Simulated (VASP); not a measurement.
# NbN with PBEsol: from relaxation to properties, part 4 of 6

What structure does NbN take at this level, and what are its properties? The start is a cell from a database of measured crystal structures.

VASP 6.6.1; PBEsol; plane waves and PAW (Nb_sv, N).

So far. Step 5 (Band structure (PBEsol)): There is no gap at this level. Step 6 (Total and projected DOS (PBEsol)): The finer mesh and the other smearing move the Fermi level by -0.02 eV from the 9×9×4 run, a small shift, which tests the Fermi level alone. Of the states within 0.3 eV of the Fermi level, the largest shares in the PAW spheres are Nb d 64 % and N p 7 %. The rest lies in smaller channels or between the spheres.

## Step 7: Vibrations at Γ (PBEsol) (continued)

From OUTCAR (step 7):

```text
   k-points           NKPTS =    108   k-points in BZ     NKDIM =    108   number of bands    NBANDS=     24

   NELECT =      36.0000    total number of electrons

  Total        0.0054985      0.0054985     -0.1631908     -0.0000000      0.0000000      0.0000000
  in kB        0.2111899      0.2111899     -6.2679117     -0.0000000      0.0000000      0.0000000
  external PRESSURE =      -1.9485107 kB  Pullay stress =       0.0000000 kB

 POSITION                                       TOTAL-FORCE (eV/Angst)
 -----------------------------------------------------------------------------------
     -0.00000      1.70699      1.37755        -0.000000      0.000000      0.000000
      1.47830      0.85350      4.13265         0.000000     -0.000000      0.000000
      0.00000      0.00000      0.00000        -0.000000      0.000000      0.000000
      0.00000      0.00000      2.75510        -0.000000      0.000000      0.000000
 -----------------------------------------------------------------------------------
    total drift:                               -0.000000      0.000000     -0.000000

 Eigenvectors and eigenvalues of the dynamical matrix
 ----------------------------------------------------

   1 f  =   19.791282 THz   124.352293 2PiTHz  660.166113 cm-1    81.850129 meV
             X         Y         Z           dx          dy          dz
     -0.000000  1.706993  1.377551    -0.000000    0.000000    0.000000
      1.478300  0.853497  4.132654    -0.000000    0.000000    0.000000
      0.000000  0.000000  0.000000    -0.000000    0.000000   -0.707107
      0.000000  0.000000  2.755102     0.000000   -0.000000    0.707107

   2 f  =   18.940587 THz   119.007221 2PiTHz  631.789992 cm-1    78.331940 meV
             X         Y         Z           dx          dy          dz
     -0.000000  1.706993  1.377551    -0.000000    0.000000    0.255989
      1.478300  0.853497  4.132654    -0.000000    0.000000    0.255989
      0.000000  0.000000  0.000000    -0.000000    0.000000   -0.659143
      0.000000  0.000000  2.755102     0.000000   -0.000000   -0.659143

   3 f  =   14.862208 THz    93.382008 2PiTHz  495.749901 cm-1    61.465126 meV
             X         Y         Z           dx          dy          dz
     -0.000000  1.706993  1.377551     0.000000   -0.000000    0.000000
      1.478300  0.853497  4.132654     0.000000   -0.000000   -0.000000
      0.000000  0.000000  0.000000     0.658310   -0.258123   -0.000000
      0.000000  0.000000  2.755102    -0.658310    0.258123   -0.000000

   4 f  =   14.862208 THz    93.382008 2PiTHz  495.749901 cm-1    61.465126 meV
             X         Y         Z           dx          dy          dz
     -0.000000  1.706993  1.377551    -0.000000    0.000000   -0.000000
      1.478300  0.853497  4.132654    -0.000000    0.000000    0.000000
      0.000000  0.000000  0.000000     0.258123    0.658310    0.000000
      0.000000  0.000000  2.755102    -0.258123   -0.658310   -0.000000

   5 f  =   13.749711 THz    86.391981 2PiTHz  458.640986 cm-1    56.864209 meV
             X         Y         Z           dx          dy          dz
     -0.000000  1.706993  1.377551    -0.238148    0.093378   -0.000000
      1.478300  0.853497  4.132654    -0.238148    0.093378    0.000000
      0.000000  0.000000  0.000000     0.613725   -0.240641    0.000000
      0.000000  0.000000  2.755102     0.613725   -0.240641    0.000000

   6 f  =   13.749711 THz    86.391981 2PiTHz  458.640986 cm-1    56.864209 meV
             X         Y         Z           dx          dy          dz
     -0.000000  1.706993  1.377551     0.093378    0.238148   -0.000000
      1.478300  0.853497  4.132654     0.093378    0.238148    0.000000
      0.000000  0.000000  0.000000    -0.240641   -0.613725    0.000000
      0.000000  0.000000  2.755102    -0.240641   -0.613725   -0.000000

   7 f  =   10.216953 THz    64.195007 2PiTHz  340.800859 cm-1    42.253902 meV
             X         Y         Z           dx          dy          dz
     -0.000000  1.706993  1.377551    -0.000000   -0.000000   -0.707107
      1.478300  0.853497  4.132654     0.000000    0.000000    0.707107
      0.000000  0.000000  0.000000    -0.000000   -0.000000   -0.000000
      0.000000  0.000000  2.755102    -0.000000    0.000000   -0.000000

   8 f  =    5.297387 THz    33.284465 2PiTHz  176.701814 cm-1    21.908223 meV
             X         Y         Z           dx          dy          dz
     -0.000000  1.706993  1.377551    -0.658311    0.258121    0.000000
      1.478300  0.853497  4.132654     0.658311   -0.258121   -0.000000
      0.000000  0.000000  0.000000    -0.000000    0.000000   -0.000000
      0.000000  0.000000  2.755102    -0.000000    0.000000    0.000000

   9 f  =    5.297387 THz    33.284465 2PiTHz  176.701814 cm-1    21.908223 meV
             X         Y         Z           dx          dy          dz
     -0.000000  1.706993  1.377551     0.258121    0.658311   -0.000000
      1.478300  0.853497  4.132654    -0.258121   -0.658311    0.000000
      0.000000  0.000000  0.000000     0.000000   -0.000000    0.000000
      0.000000  0.000000  2.755102     0.000000   -0.000000   -0.000000

  10 f/i=    0.001870 THz     0.011752 2PiTHz    0.062392 cm-1     0.007736 meV
             X         Y         Z           dx          dy          dz
     -0.000000  1.706993  1.377551    -0.215906   -0.622857   -0.000000
      1.478300  0.853497  4.132654    -0.215906   -0.622857   -0.000000
      0.000000  0.000000  0.000000    -0.083779   -0.241692   -0.000000
      0.000000  0.000000  2.755102    -0.083779   -0.241692   -0.000000

  11 f/i=    0.001870 THz     0.011752 2PiTHz    0.062392 cm-1     0.007736 meV
             X         Y         Z           dx          dy          dz
     -0.000000  1.706993  1.377551    -0.622857    0.215906   -0.000000
      1.478300  0.853497  4.132654    -0.622857    0.215906   -0.000000
      0.000000  0.000000  0.000000    -0.241692    0.083779   -0.000000
      0.000000  0.000000  2.755102    -0.241692    0.083779   -0.000000

  12 f/i=    0.002858 THz     0.017958 2PiTHz    0.095336 cm-1     0.011820 meV
             X         Y         Z           dx          dy          dz
     -0.000000  1.706993  1.377551     0.000000    0.000000   -0.659143
      1.478300  0.853497  4.132654     0.000000    0.000000   -0.659143
      0.000000  0.000000  0.000000     0.000000    0.000000   -0.255989
      0.000000  0.000000  2.755102     0.000000    0.000000   -0.255989

 ELASTIC MODULI CONTR FROM IONIC RELAXATION (kBar)
 Direction    XX          YY          ZZ          XY          YZ          ZX
 --------------------------------------------------------------------------------
 XX        -114.3989    114.3989     -0.0000      0.0000     -0.0000      0.0000
 YY         114.3989   -114.3989      0.0000      0.0000      0.0000      0.0000
 ZZ          -0.0000      0.0000     -0.0000      0.0000     -0.0000      0.0000
 XY           0.0000      0.0000      0.0000   -114.3989      0.0000      0.0000
 YZ          -0.0000      0.0000     -0.0000      0.0000     -0.0000      0.0000
 ZX           0.0000      0.0000      0.0000      0.0000      0.0000      0.0000
 --------------------------------------------------------------------------------

[... 7 parts as in an earlier step ...]

[... 3 further parts left out ...]
```

Energies printed during the response cycles are not total energies of the cell.

This step gave:

```
bands                     : 24
irreducible k-points      : 108
pressure of the cell      : -0.1949 GPa
largest force of the cell : 0 eV/Å
Fermi energy              : 13.77 eV
```

Modes at Γ, with each element's share of the kinetic energy:

| mode | frequency (cm⁻¹) | symmetry | Nb % | N % |
| --- | --- | --- | --- | --- |
| 1 | -0.1 | acoustic | 87 | 13 |
| 2 | -0.1 | acoustic | 87 | 13 |
| 3 | -0.1 | acoustic | 87 | 13 |
| 4 | 176.7 | E2g | 100 | 0 |
| 5 | 176.7 | E2g | 100 | 0 |
| 6 | 340.8 | Bg | 100 | 0 |
| 7 | 458.6 | E1u | 13 | 87 |
| 8 | 458.6 | E1u | 13 | 87 |
| 9 | 495.8 | E2u | 0 | 100 |
| 10 | 495.8 | E2u | 0 | 100 |
| 11 | 631.8 | A2u | 13 | 87 |
| 12 | 660.2 | Bu | 0 | 100 |

Displacements in mode 5 (176.7 cm⁻¹), the largest set to 1:
```
Nb1 -1.00  0.39  0.00
Nb2  1.00 -0.39  0.00
N3   0.00  0.00  0.00
N4   0.00  0.00  0.00
```

Displacements in mode 10 (495.8 cm⁻¹), the largest set to 1:
```
Nb1  0.00  0.00  0.00
Nb2  0.00  0.00  0.00
N3   1.00 -0.39  0.00
N4  -1.00  0.39  0.00
```

The three acoustic modes lie within 0.1 cm⁻¹ of zero, and all others are real. By the characters of their eigenvectors the optical modes sort into (cm⁻¹) Raman active: E2g 177; infrared active: E1u 459, A2u 632; silent: Bg 341, E2u 496, Bu 660. B labels carry no number here, since it depends on the setting of the axes. With a centre of inversion no mode is active in both.

## Step 8: Volume scan with PBEsol, volume scale 0.94

An equation of state needs energies on both sides of the minimum, all on one mesh and cutoff.

The input, INCAR:

```
SYSTEM = NbN
PREC = Accurate
ENCUT = 520
EDIFF = 1E-06
NELM = 100
ISMEAR = 0
SIGMA = 0.05
LREAL = .FALSE.
ALGO = Normal
GGA = PS
NBANDS = 24
LASPH = .TRUE.
LORBIT = 11
LWAVE = .FALSE.
LCHARG = .FALSE.
KPAR = 4
ISIF = 2
```

The input, POSCAR:

```
NbN
1.0
    2.8962434363      0.0000000000      0.0000000000
   -1.4481217182      2.5082203913      0.0000000000
    0.0000000000      0.0000000000      5.3977201336
Nb N
2 2
Direct
    0.3333333333      0.6666666667      0.2500000000
    0.6666666667      0.3333333333      0.7500000000
    0.0000000000      0.0000000000      0.0000000000
    0.0000000000      0.0000000000      0.5000000000
```

The input, KPOINTS:

```
Automatic mesh
0
Gamma
9 9 4
0 0 0
```

Potentials, in the order of the species: Nb_sv and N (PBE family, release 64).

Command:

```bash
$ mpirun -np 4 vasp_std
```

The program printed:

```text
[... set-up lines as in an earlier step ...]
 entering main loop
       N       E                     dE             d eps       ncg     rms          rms(c)
DAV:   1     0.408885662743E+03    0.40889E+03   -0.20555E+04  1736   0.163E+03
DAV:   2    -0.143481300715E+02   -0.42323E+03   -0.41247E+03  2016   0.614E+02
DAV:   3    -0.482552589614E+02   -0.33907E+02   -0.33318E+02  3104   0.136E+02
DAV:   4    -0.500560462846E+02   -0.18008E+01   -0.17979E+01  2520   0.271E+01
DAV:   5    -0.501315152647E+02   -0.75469E-01   -0.75452E-01  2904   0.557E+00    0.194E+01
DAV:   6    -0.443107376670E+02    0.58208E+01   -0.31456E+01  2584   0.389E+01    0.659E+00
DAV:   7    -0.442551671096E+02    0.55571E-01   -0.23040E+00  2976   0.104E+01    0.438E+00
DAV:   8    -0.442422051390E+02    0.12962E-01   -0.25145E-01  2408   0.350E+00    0.975E-01
DAV:   9    -0.442397822627E+02    0.24229E-02   -0.61388E-02  3208   0.192E+00    0.482E-01
DAV:  10    -0.442400248529E+02   -0.24259E-03   -0.54711E-03  2368   0.755E-01    0.185E-01
DAV:  11    -0.442399655118E+02    0.59341E-04   -0.11125E-03  2360   0.275E-01    0.468E-02
DAV:  12    -0.442399645848E+02    0.92699E-06   -0.55912E-05  2784   0.744E-02    0.288E-02
DAV:  13    -0.442399636131E+02    0.97169E-06   -0.59559E-06  2432   0.269E-02
   1 F= -.44239964E+02 E0= -.44239465E+02  d E =-.997974E-03
```

Wall time 8 s (4 MPI ranks of Intel Xeon Platinum 8488C (Sapphire Rapids), shared host); peak memory 0.64 GiB; 30 s of CPU time.

From OUTCAR (step 8):

```text
   ENCUT  =  520.0 eV  38.22 Ry    6.18 a.u.   5.39  5.39 10.04*2*pi/ulx,y,z

   NELECT =      36.0000    total number of electrons

 E-fermi :  14.8276

 k-point     1 :       0.0000    0.0000    0.0000
  band No.  band energies     occupation
    ...
     15      10.3319      2.00000
     16      11.5770      2.00000
     17      11.8876      2.00000
     18      13.5675      2.00000
     19      13.5675      2.00000
     20      15.0710      0.00000
     21      15.0710      0.00000
     22      15.4781      0.00000
     23      17.6691      0.00000
     24      18.6863      0.00000

  Total        5.8843020      5.8843020      5.9083410     -0.0000000     -0.0000000      0.0000000
  in kB      240.4331877    240.4331877    241.4154237     -0.0000000     -0.0000000      0.0000000
  external PRESSURE =     240.7605997 kB  Pullay stress =       0.0000000 kB

 POSITION                                       TOTAL-FORCE (eV/Angst)
 -----------------------------------------------------------------------------------
     -0.00000      1.67215      1.34943         0.000000     -0.000000      0.000000
      1.44812      0.83607      4.04829         0.000000      0.000000      0.000000
      0.00000      0.00000      0.00000        -0.000000     -0.000000      0.000000
      0.00000      0.00000      2.69886        -0.000000     -0.000000      0.000000
 -----------------------------------------------------------------------------------
    total drift:                               -0.000000      0.000000     -0.000000

  FREE ENERGIE OF THE ION-ELECTRON SYSTEM (eV)
  ---------------------------------------------------
  free  energy   TOTEN  =       -44.2399636131 eV

  energy  without entropy=      -44.2389656390  energy(sigma->0) =      -44.23946463

[... 4 parts as in an earlier step ...]

[... 12 further parts left out ...]
```

The scan keeps the cell's shape and the fractional positions fixed.

Numbers from this step:

```
irreducible k-points    : 36
free energy (TOTEN)     : -44.24 eV
energy at zero smearing : -44.24 eV
Fermi energy            : 14.83 eV
pressure                : 24.08 GPa
```

The pressure here is 24.08 GPa.

## Step 9: Volume scan with PBEsol, volume scale 0.96

INCAR is that of step 8.

The input, POSCAR:

```
NbN
1.0
    2.9166401889      0.0000000000      0.0000000000
   -1.4583200945      2.5258844972      0.0000000000
    0.0000000000      0.0000000000      5.4357334997
Nb N
2 2
Direct
    0.3333333333      0.6666666667      0.2500000000
    0.6666666667      0.3333333333      0.7500000000
    0.0000000000      0.0000000000      0.0000000000
    0.0000000000      0.0000000000      0.5000000000
```

KPOINTS is that of step 8.

Command:

```bash
$ mpirun -np 4 vasp_std
```

The program printed:

```text
[... set-up lines as in an earlier step ...]
 entering main loop
       N       E                     dE             d eps       ncg     rms          rms(c)
DAV:   1     0.403798004208E+03    0.40380E+03   -0.20447E+04  1728   0.161E+03
DAV:   2    -0.162012413202E+02   -0.42000E+03   -0.40881E+03  2064   0.610E+02
DAV:   3    -0.487161098119E+02   -0.32515E+02   -0.32167E+02  3128   0.134E+02
DAV:   4    -0.501847575241E+02   -0.14686E+01   -0.14528E+01  2448   0.247E+01
DAV:   5    -0.502670860566E+02   -0.82329E-01   -0.82304E-01  2928   0.570E+00    0.189E+01
DAV:   6    -0.444326070835E+02    0.58345E+01   -0.32231E+01  2576   0.388E+01    0.641E+00
DAV:   7    -0.443624976944E+02    0.70109E-01   -0.24526E+00  2984   0.106E+01    0.425E+00
DAV:   8    -0.443457984966E+02    0.16699E-01   -0.26541E-01  2392   0.354E+00    0.989E-01
DAV:   9    -0.443426325960E+02    0.31659E-02   -0.64332E-02  3200   0.200E+00    0.488E-01
DAV:  10    -0.443428616478E+02   -0.22905E-03   -0.57445E-03  2424   0.756E-01    0.194E-01
DAV:  11    -0.443427899583E+02    0.71689E-04   -0.12442E-03  2344   0.288E-01    0.461E-02
DAV:  12    -0.443427896267E+02    0.33163E-06   -0.69705E-05  2824   0.814E-02    0.304E-02
DAV:  13    -0.443427889825E+02    0.64414E-06   -0.11165E-06  1728   0.104E-02
   1 F= -.44342789E+02 E0= -.44342289E+02  d E =-.999624E-03
```

Run time: 9.2 s. Hardware: 4 MPI ranks; peak memory 0.65 GiB.

OUTCAR, selected parts (step 9):

```text
   ENCUT  =  520.0 eV  38.22 Ry    6.18 a.u.   5.42  5.42 10.11*2*pi/ulx,y,z

   NELECT =      36.0000    total number of electrons

 E-fermi :  14.4587

 k-point     1 :       0.0000    0.0000    0.0000
  band No.  band energies     occupation
    ...
     15      10.0725      2.00000
     16      11.3065      2.00000
     17      11.5738      2.00000
     18      13.2496      2.00000
     19      13.2496      2.00000
     20      14.7126      0.00000
     21      14.7126      0.00000
     22      15.1136      0.00000
     23      17.2014      0.00000
     24      18.2256      0.00000

  Total        3.7616041      3.7616041      3.7676530     -0.0000000      0.0000000      0.0000000
  in kB      150.4974576    150.4974576    150.7394680     -0.0000000      0.0000000      0.0000000
  external PRESSURE =     150.5781277 kB  Pullay stress =       0.0000000 kB

 POSITION                                       TOTAL-FORCE (eV/Angst)
 -----------------------------------------------------------------------------------
     -0.00000      1.68392      1.35893        -0.000000     -0.000000      0.000000
      1.45832      0.84196      4.07680         0.000000      0.000000      0.000000
      0.00000      0.00000      0.00000         0.000000      0.000000      0.000000
      0.00000      0.00000      2.71787         0.000000      0.000000      0.000000
 -----------------------------------------------------------------------------------
    total drift:                               -0.000000      0.000000     -0.000000

  FREE ENERGIE OF THE ION-ELECTRON SYSTEM (eV)
  ---------------------------------------------------
  free  energy   TOTEN  =       -44.3427889825 eV

  energy  without entropy=      -44.3417893584  energy(sigma->0) =      -44.34228917

[... 4 parts as in an earlier step ...]

[... 12 further parts left out ...]
```

Numbers from this step:

| Property | Result |
| --- | --- |
| free energy (TOTEN) | -44.34 eV |
| energy at zero smearing | -44.34 eV |
| Fermi energy | 14.46 eV |
| pressure | 15.06 GPa |

The pressure falls from 24.08 to 15.06 GPa.

The run ends at a pressure of 15.06 GPa.

## Step 10: Volume scan with PBEsol, volume scale 0.98

INCAR is that of step 9.

The input, POSCAR:

```
NbN
1.0
    2.9367555844      0.0000000000      0.0000000000
   -1.4683777923      2.5433049408      0.0000000000
    0.0000000000      0.0000000000      5.4732225016
Nb N
2 2
Direct
    0.3333333333      0.6666666667      0.2500000000
    0.6666666667      0.3333333333      0.7500000000
    0.0000000000      0.0000000000      0.0000000000
    0.0000000000      0.0000000000      0.5000000000
```

KPOINTS is that of step 9.

Command:

```bash
$ mpirun -np 4 vasp_std
```

The program printed:

```text
[... set-up lines as in an earlier step ...]
 entering main loop
       N       E                     dE             d eps       ncg     rms          rms(c)
DAV:   1     0.404302270976E+03    0.40430E+03   -0.20359E+04  1728   0.161E+03
DAV:   2    -0.161989974286E+02   -0.42050E+03   -0.40904E+03  2064   0.604E+02
DAV:   3    -0.488078102234E+02   -0.32609E+02   -0.32120E+02  3128   0.134E+02
DAV:   4    -0.502939055068E+02   -0.14861E+01   -0.14840E+01  2520   0.240E+01
[...]
DAV:  13    -0.444014892419E+02   -0.10461E-06   -0.24915E-05  2728   0.519E-02    0.861E-03
DAV:  14    -0.444014881252E+02    0.11167E-05   -0.82480E-06  2584   0.287E-02    0.151E-03
DAV:  15    -0.444014880314E+02    0.93791E-07   -0.17121E-07  1544   0.387E-03
   1 F= -.44401488E+02 E0= -.44400978E+02  d E =-.102030E-02
```

It took 12 s on 4 MPI ranks; peak memory 0.67 GiB.

OUTCAR, selected parts (step 10):

```text
  Total        1.8183636      1.8183636      1.8094940     -0.0000000      0.0000000      0.0000000
  in kB       71.2659304     71.2659304     70.9183109     -0.0000000      0.0000000      0.0000000
  external PRESSURE =      71.1500572 kB  Pullay stress =       0.0000000 kB

 POSITION                                       TOTAL-FORCE (eV/Angst)
 -----------------------------------------------------------------------------------
     -0.00000      1.69554      1.36831         0.000000      0.000000      0.000000
      1.46838      0.84777      4.10492        -0.000000      0.000000      0.000000
      0.00000      0.00000      0.00000        -0.000000      0.000000      0.000000
      0.00000      0.00000      2.73661        -0.000000      0.000000      0.000000
 -----------------------------------------------------------------------------------
    total drift:                               -0.000000      0.000000     -0.000000

  FREE ENERGIE OF THE ION-ELECTRON SYSTEM (eV)
  ---------------------------------------------------
  free  energy   TOTEN  =       -44.4014880314 eV

  energy  without entropy=      -44.4004677361  energy(sigma->0) =      -44.40097788

[... 1 part as in an earlier step ...]

[... 2 further parts left out ...]
[key lines of the parts left out:]
E-fermi :  14.1022
```

The pressure falls from 15.06 to 7.12 GPa.

The run ends at a pressure of 7.12 GPa.

[end of part 4 of 6]

[Lines on the potential files, build, host, timing and source positions are cut from VASP's logs without a mark.]

[Logs are printed without paths, hosts, clocks, repeated set-up lines and the standing remarks that a program may print on its own settings, such as how far it seeks lower states.]

[Hosts, paths, dates, database ids (printed as entryN), source tags and the programs' standing remarks are cut or masked in the printed files.]

[A measured line is paired with the nearest computed mode of its activity, which favours agreement.]

[In band tables of VASP the shares of atoms and orbitals are scaled to a sum of 1 inside the atoms' spheres.]
